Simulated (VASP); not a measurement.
# Ca3P2 (P6/mmm) in VASP: notebook

Ca3P2 is run at these levels: PBE; tasks: single point, relaxation of cell and atoms.

All numbers are computed with VASP 6.6.1; they aren't measurements. Logs are shortened: lines on timing, memory, paths and dates and some standing lists are left out, and cuts for length are marked.

## (1) The cell of the first run

The structure is hexagonal, space group P6/mmm (No. 191). Conventional cell: a = 7.478 Å, b = 7.478 Å, c = 3.829 Å, α = 90.00°, β = 90.00°, γ = 120.00°. Ca (site symmetry mmm) has 4 P at 2.89 Å and 6 Ca at 3.74 to 3.83 Å within 3.9 Å. Within 3.9 Å of P (site symmetry -6m2) lie 6 Ca at 2.89 Å and 2 P at 3.83 Å.

The cell was generated, and may not be a known phase.

## (2) Single point, PBE

INCAR

```
PREC = Accurate
ENCUT = 520
EDIFF = 1E-6
ISMEAR = 0
SIGMA = 0.02
LREAL = False
LASPH = True
NELM = 100
ALGO = Normal
ISIF = 2
LWAVE = False
LCHARG = False
GGA = PE
NBANDS = 28
```

KPOINTS

```
regular mesh
0
Gamma
  6 6 10
```

POSCAR

```
Ca3P2
1.0
    7.4776701963      0.0000000000      0.0000000000
   -3.7388350981      6.4758523511      0.0000000000
    0.0000000000      0.0000000000      3.8291447813
Ca P
3 2
Direct
    0.5000000000      0.5000000000      0.0000000000
    0.0000000000      0.5000000000      0.0000000000
    0.5000000000      0.0000000000      0.0000000000
    0.3333333333      0.6666666667      0.5000000000
    0.6666666667      0.3333333333      0.5000000000
```

Potentials or basis: VASP PAW PBE potentials, release 64 (Ca_sv, P).

Run with:

```bash
> cat potpaw_PBE.64/Ca_sv/POTCAR potpaw_PBE.64/P/POTCAR > POTCAR
> mpirun -np 1 vasp_std > vasp.out
```

OUTCAR:

```text
PREC = Accurate
   ENCUT = 520
   EDIFF = 1E-6
   ISMEAR = 0
   LREAL = False
   LASPH = True
   NELM = 100
   ISIF = 2
   GGA = PE

 ion  position               nearest neighbor table
   1  0.500  0.500  0.000-   4 2.89   5 2.89   4 2.89   5 2.89
   2  0.000  0.500  0.000-   4 2.89   5 2.89   4 2.89   5 2.89
   3  0.500  0.000  0.000-   4 2.89   5 2.89   4 2.89   5 2.89
   4  0.333  0.667  0.500-   3 2.89   3 2.89   2 2.89   2 2.89   1 2.89   1 2.89
   5  0.667  0.333  0.500-   3 2.89   3 2.89   2 2.89   2 2.89   1 2.89   1 2.89

  LATTYP: Found a hexagonal cell.
 ALAT       =     7.4776701963
 C/A-ratio  =     0.5120772488

  Lattice vectors:

 A1 = (   7.4776701963,   0.0000000000,   0.0000000000)
 A2 = (  -3.7388350981,   6.4758523511,   0.0000000000)
 A3 = (   0.0000000000,   0.0000000000,   3.8291447813)

Analysis of symmetry for initial positions (statically):
=====================================================================
 Subroutine PRICEL returns:
 Original cell was already a primitive cell.

 Routine SETGRP: Setting up the symmetry group for a
 hexagonal supercell.

 Subroutine GETGRP returns: Found 24 space group operations
 (whereof 24 operations were pure point group operations)
 out of a pool of 24 trial point group operations.

The static configuration has the point symmetry D_6h.

Analysis of symmetry for dynamics (positions and initial velocities):
=====================================================================
 Subroutine PRICEL returns:
 Original cell was already a primitive cell.

 Routine SETGRP: Setting up the symmetry group for a
 hexagonal supercell.

 Subroutine GETGRP returns: Found 24 space group operations
 (whereof 24 operations were pure point group operations)
 out of a pool of 24 trial point group operations.

The dynamic configuration has the point symmetry D_6h.

 Subroutine INISYM returns: Found 24 space group operations
 (whereof 24 operations are pure point group operations),
 and found     1 'primitive' translations

----------------------------------------------------------------------------------------

                                     Primitive cell

  volume of cell :     185.4236

  direct lattice vectors                    reciprocal lattice vectors
     7.477670196  0.000000000  0.000000000     0.133731493  0.077209914  0.000000000
    -3.738835098  6.475852351  0.000000000     0.000000000  0.154419827  0.000000000
     0.000000000  0.000000000  3.829144781     0.000000000  0.000000000  0.261154920

  length of vectors
     7.477670196  7.477670196  3.829144781     0.154419827  0.154419827  0.261154920

  position of ions in fractional coordinates (direct lattice)
     0.500000000  0.500000000  0.000000000
     1.000000000  0.500000000  0.000000000
     0.500000000  0.000000000  0.000000000
     0.333333333  0.666666667  0.500000000
     0.666666667  0.333333333  0.500000000

  ion indices of the primitive-cell ions
   primitive index   ion index
                 1           1
                 2           2
                 3           3
                 4           4
                 5           5

----------------------------------------------------------------------------------------

 KPOINTS: regular mesh

Automatic generation of k-mesh.
 Grid dimensions read from file:
 generate k-points for:    6    6   10

 Generating k-lattice:

  Cartesian coordinates                     Fractional coordinates (reciprocal lattice)
     0.022288582  0.012868319  0.000000000     0.166666667 -0.000000000  0.000000000
     0.000000000  0.025736638  0.000000000     0.000000000  0.166666667  0.000000000
     0.000000000  0.000000000  0.026115492     0.000000000  0.000000000  0.100000000

  Length of vectors
     0.025736638  0.025736638  0.026115492

  Shift w.r.t. Gamma in fractional coordinates (k-lattice)
     0.000000000  0.000000000  0.000000000

 Subroutine IBZKPT returns following result:
 ===========================================

 Found     42 irreducible k-points:

 Following reciprocal coordinates:
            Coordinates               Weight
  0.000000  0.000000  0.000000      1.000000
  0.166667  0.000000  0.000000      6.000000
  0.333333 -0.000000  0.000000      6.000000
  0.500000  0.000000  0.000000      3.000000
  0.166667  0.166667  0.000000      6.000000
  0.333333  0.166667  0.000000     12.000000
[... 16 lines left out ...]
  0.166667  0.000000  0.300000     12.000000
  0.333333 -0.000000  0.300000     12.000000
 [... further k-points ...]
   k-points           NKPTS =     42   k-points in BZ     NKDIM =     42   number of bands    NBANDS=     28
   number of dos      NEDOS =    301   number of ions     NIONS =      5
   total plane-waves  NPLWV =  87808
   dimension x,y,z NGX =    56 NGY =   56 NGZ =   28
   dimension x,y,z NGXF=   112 NGYF=  112 NGZF=   56
   ions per type =               3   2
   NGX,Y,Z   is equivalent  to a cutoff of  12.45, 12.45, 12.16 a.u.
   NGXF,Y,Z  is equivalent  to a cutoff of  24.90, 24.90, 24.31 a.u.
 SYSTEM =  unknown system
   PREC   = accura    normal or accurate (medium, high low for compatibility)
   ISTART =      0    job   : 0-new  1-cont  2-samecut
   ICHARG =      2    charge: 1-file 2-atom 10-const
   ISPIN  =      1    spin polarized calculation?
   LNONCOLLINEAR =      F non collinear calculations
   LSORBIT =      F    spin-orbit coupling
   LASPH  =      T    aspherical Exc in radial PAW
   ENCUT  =  520.0 eV  38.22 Ry    6.18 a.u.  13.90 13.90  7.12*2*pi/ulx,y,z
   NELM   =    100;   NELMIN=  2; NELMDL= -5     # of ELM steps
   EDIFF  = 0.1E-05   stopping-criterion for ELM
   LREAL  =      F    real-space projection
   EDIFFG = 0.1E-04   stopping-criterion for IOM
   NSW    =      0    number of steps for IOM
   IBRION =     -1    ionic relax: 0-MD 1-quasi-New 2-CG
   NFREE  =      0    steps in history (QN), initial steepest desc. (CG)
   ISIF   =      2    stress and relaxation
   ISYM   =      2    0-nonsym 1-usesym 2-fastsym
   POTIM  = 0.5000    time-step for ionic-motion
   TEBEG  =    0.0;   TEEND  =   0.0 temperature during run
   PSTRESS=    0.0 pullay stress
   NELECT =      40.0000    total number of electrons
   NUPDOWN=      -1.0000    fix difference up-down
   EMIN   =  10.00;   EMAX   =-10.00  energy-range for DOS
   EFERMI =   0.00;   METHOD = LEGACY
   ISMEAR =     0;   SIGMA  =   0.02  broadening in eV -4-tet -1-fermi 0-gaus
   EFERMI_NEDOS =   21; number of points for ismear=-14 and -15
   IALGO  =     38    algorithm
   IMIX   =      4    mixing-type and parameters
     AMIX     =   0.40;   BMIX     =  1.00
     AMIX_MAG =   1.60;   BMIX_MAG =  1.00
  volume/ion in A,a.u.               =      37.08       250.26
  Fermi-wavevector in a.u.,A,eV,Ry     =   0.981838  1.855405 13.116095  0.964006
  Thomas-Fermi vector in A             =   2.112875
   LORBIT       =      0    0 simple, 1 ext, 2 COOP (PROOUT), +10 PAW based schemes
   GGA     = PE    functional components
   LHFCALC =     F    Hartree Fock is set to
   AEXX    =    0.0000 exact exchange contribution
   IVDW    =     0    specifies the selected vdW correction
   LEPSILON=     F    determine dielectric tensor
   LRPA    =     F    only Hartree local field effects (RPA)
 non-spin polarized calculation
 Gauss-broadening in eV      SIGMA  =   0.02
  energy-cutoff  :      520.00
  volume of cell :      185.42
 maximum number of plane-waves:      5024
 NGX is ok and might be reduce to    56
   NGX = 27   NGY = 27   NGZ = 15

 number of electron      40.0000015 magnetization

 Free energy of the ion-electron system (eV)
  ---------------------------------------------------
  ext. energy  EPLUGINS =         0.00000000
  ---------------------------------------------------
  free energy    TOTEN  =       -21.13815599 eV

  energy without entropy =      -21.13773237  energy(sigma->0) =      -21.13794418

 E-fermi :   1.8993     XC(G=0):  -7.1233

 val. band max:        1.8406006936   @ k =   0.1667   0.0000   0.0000
 cond. band min:       1.9036649782   @ k =   0.0000   0.0000   0.2000
 fundamental gap:      0.0630642846
 Fermi energy:         1.8992717108

 k-point     1 :       0.0000    0.0000    0.0000
  band No.  band energies     occupation
      1     -39.1480      2.00000
      2     -39.1343      2.00000
      3     -39.1343      2.00000
      4     -20.4023      2.00000
      5     -20.4023      2.00000
      6     -20.3395      2.00000
[... 20 lines left out ...]
     27       5.2416      0.00000
     28       5.2416      0.00000

 k-point     2 :       0.1667    0.0000    0.0000
  band No.  band energies     occupation
      1     -39.1472      2.00000
      2     -39.1351      2.00000
      3     -39.1343      2.00000
      4     -20.4017      2.00000
      5     -20.3982      2.00000
      6     -20.3430      2.00000
[... 20 lines left out ...]
     27       5.2975      0.00000
     28       5.3438      0.00000

 k-point     3 :       0.3333   -0.0000    0.0000
  band No.  band energies     occupation
      1     -39.1451      2.00000
      2     -39.1372      2.00000
      3     -39.1343      2.00000
      4     -20.4006      2.00000
      5     -20.3875      2.00000
      6     -20.3524      2.00000
[... 20 lines left out ...]
     27       5.1761      0.00000
     28       5.4535      0.00000

 k-point     4 :       0.5000    0.0000    0.0000
  band No.  band energies     occupation
      1     -39.1434      2.00000
      2     -39.1389      2.00000
      3     -39.1343      2.00000
      4     -20.4001      2.00000
      5     -20.3785      2.00000
      6     -20.3607      2.00000
[... 578 lines left out ...]
     27       5.3626      0.00000
     28       5.3626      0.00000

 k-point    23 :       0.1667    0.0000    0.3000
  band No.  band energies     occupation
      1     -39.1427      2.00000
      2     -39.1309      2.00000
      3     -39.1301      2.00000
      4     -20.3947      2.00000
      5     -20.3912      2.00000
      6     -20.3377      2.00000
[... 20 lines left out ...]
     27       5.1912      0.00000
     28       5.2553      0.00000

 k-point    24 :       0.3333   -0.0000    0.3000
  band No.  band energies     occupation
      1     -39.1407      2.00000
      2     -39.1329      2.00000
      3     -39.1301      2.00000
      4     -20.3936      2.00000
      5     -20.3809      2.00000
      6     -20.3468      2.00000
[... 20 lines left out ...]
     27       4.9013      0.00000
     28       5.3820      0.00000

 [... further k-points ...]
[... 5 lines left out ...]
  --------------------------------------------------------------------------------------
  -------------------------------------------------------------------------------------
  Total        0.0760650      0.0760650      0.1066475      0.0000000      0.0000000     -0.0000000
  in kB        0.6572501      0.6572501      0.9215022      0.0000000      0.0000000     -0.0000000
  external PRESSURE =       0.7453341 kB  Pullay stress =       0.0000000 kB

 VOLUME and BASIS-vectors are now :
 -----------------------------------------------------------------------------
  energy-cutoff  :      520.00
  volume of cell :      185.42
      direct lattice vectors                 reciprocal lattice vectors
     7.477670196  0.000000000  0.000000000     0.133731493  0.077209914  0.000000000
    -3.738835098  6.475852351  0.000000000     0.000000000  0.154419827  0.000000000
     0.000000000  0.000000000  3.829144781     0.000000000  0.000000000  0.261154920

 POSITION                                       TOTAL-FORCE (eV/Angst)
 -----------------------------------------------------------------------------------
      1.86942      3.23793      0.00000         0.000000      0.000000      0.000000
     -1.86942      3.23793      0.00000         0.000000      0.000000      0.000000
      3.73884      0.00000      0.00000         0.000000      0.000000      0.000000
     -0.00000      4.31723      1.91457        -0.000000      0.000000      0.000000
      3.73884      2.15862      1.91457         0.000000     -0.000000      0.000000
 -----------------------------------------------------------------------------------
    total drift:                               -0.000000      0.000000      0.000000

  FREE ENERGIE OF THE ION-ELECTRON SYSTEM (eV)
  ---------------------------------------------------
  free  energy   TOTEN  =       -21.1381559898 eV

  energy  without entropy=      -21.1377323719  energy(sigma->0) =      -21.13794418
```

Run time: 2.2 min. Hardware: 1 thread of AMD EPYC 9R45 (Zen 5), shared host; peak memory 0.36 GiB.

Results:

```
Free energy            : -21.1382 eV
Pressure               : 0.1 GPa
Band gap on the k mesh : zero (bands 20 and 21 overlap by 0.26 eV)
```

Caveat: semilocal functionals underestimate gaps, and a narrow one can read as zero.

## (3) Relaxation of cell and atoms, PBE

This run uses another cell than the first one, of 37.86 Å³/atom.

INCAR

```
SYSTEM = Ca3P2
PREC = Accurate
ENCUT = 600
EDIFF = 1E-6
ISMEAR = 0
SIGMA = 0.02
LREAL = .FALSE.
LASPH = .TRUE.
NELM = 100
ALGO = Normal
ISIF = 3
LWAVE = .FALSE.
LCHARG = .FALSE.
GGA = PE
IBRION = 2
NSW = 100
EDIFFG = -0.01
```

KPOINTS

```
regular mesh
0
G
  6 6 10
  0 0 0
```

POSCAR

```
Ca3P2
1.0
    7.4825635200      0.0000000000      0.0000000000
   -3.7412817600      6.4800901000      0.0000000000
    0.0000000000      0.0000000000      3.9044150200
Ca P
3 2
Direct
    0.5000000000      0.5000000000      0.0000000000
    0.0000000000      0.5000000000      0.0000000000
    0.5000000000      0.0000000000      0.0000000000
    0.3333333300      0.6666666700      0.5000000000
    0.6666666700      0.3333333300      0.5000000000
```

Potentials or basis: VASP PAW PBE potentials, release 64 (Ca_sv, P).

Run with:

```bash
> cat potpaw_PBE.64/Ca_sv/POTCAR potpaw_PBE.64/P/POTCAR > POTCAR
> mpirun -np 1 vasp_std > vasp.out
```

Run time: 8.9 min. Hardware: 1 thread of AMD EPYC 9R45 (Zen 5), shared host; peak memory 0.46 GiB.

The run converged. Its results:

- Free energy: -21.1397 eV
- Relaxed volume: 37.19 Å³/atom
- Relaxed cell: a = 7.485 Å, b = 7.485 Å, c = 3.832 Å, α = 90.00°, β = 90.00°, γ = 120.00°
- Space group after relaxing (to 0.1 Å): P6/mmm (No. 191)
- Energy gained by relaxing: 3.6 meV/atom
- Ionic steps: 7
- Pressure after relaxing: 0.0 GPa
- Band gap on the k mesh: zero (bands 20 and 21 overlap by 0.25 eV)

The path:
| step | energy change (eV) | largest force (eV/Å) | pressure (GPa) | volume (Å³) |
| --- | --- | --- | --- | --- |
| 1 | 0.0000 | 0.0000 | -0.72 | 189.32 |
| 2 | -0.0173 | 0.0000 | 0.21 | 184.68 |
| 3 | -0.0177 | 0.0000 | 0.09 | 185.31 |
| 4 | -0.0177 | 0.0000 | 0.07 | 185.39 |
| 5 | -0.0180 | 0.0000 | 0.01 | 185.82 |
| 6 | -0.0181 | 0.0000 | -0.03 | 186.09 |
| 7 | -0.0181 | 0.0000 | 0.00 | 185.96 |

Final structure:
```cif
data_structure
_symmetry_space_group_name_H-M 'P 1'
_symmetry_Int_Tables_number 1
_cell_length_a 7.4852
_cell_length_b 7.4852
_cell_length_c 3.8325
_cell_angle_alpha 90.000
_cell_angle_beta 90.000
_cell_angle_gamma 120.000
_cell_volume 185.96
loop_
_atom_site_label
_atom_site_type_symbol
_atom_site_fract_x
_atom_site_fract_y
_atom_site_fract_z
_atom_site_occupancy
Ca1 Ca 0.50000 0.50000 0.00000 1
Ca2 Ca 0.00000 0.50000 0.00000 1
Ca3 Ca 0.50000 0.00000 0.00000 1
P1 P 0.33333 0.66667 0.50000 1
P2 P 0.66667 0.33333 0.50000 1
```

Levels at points of the mesh, in eV from the Fermi level:
```tsv
k point	band 18	band 19	band 20	band 21	band 22	band 23
(0.00, 0.00, 0.00)	-1.22	-0.95	-0.39	0.30	1.23	1.87
(0.50, 0.00, 0.00)	-1.06	-0.62	-0.23	0.75	1.23	1.58
(0.00, 0.00, 0.50)	-1.62	-1.31	-1.31	1.27	1.53	1.53
(0.50, 0.00, 0.50)	-1.62	-1.30	-1.23	1.61	1.78	1.90
```

Caveat: semilocal functionals underestimate gaps, and a narrow one can read as zero.

The gap in the log of VASP goes by the Fermi energy; the results here count the filled bands.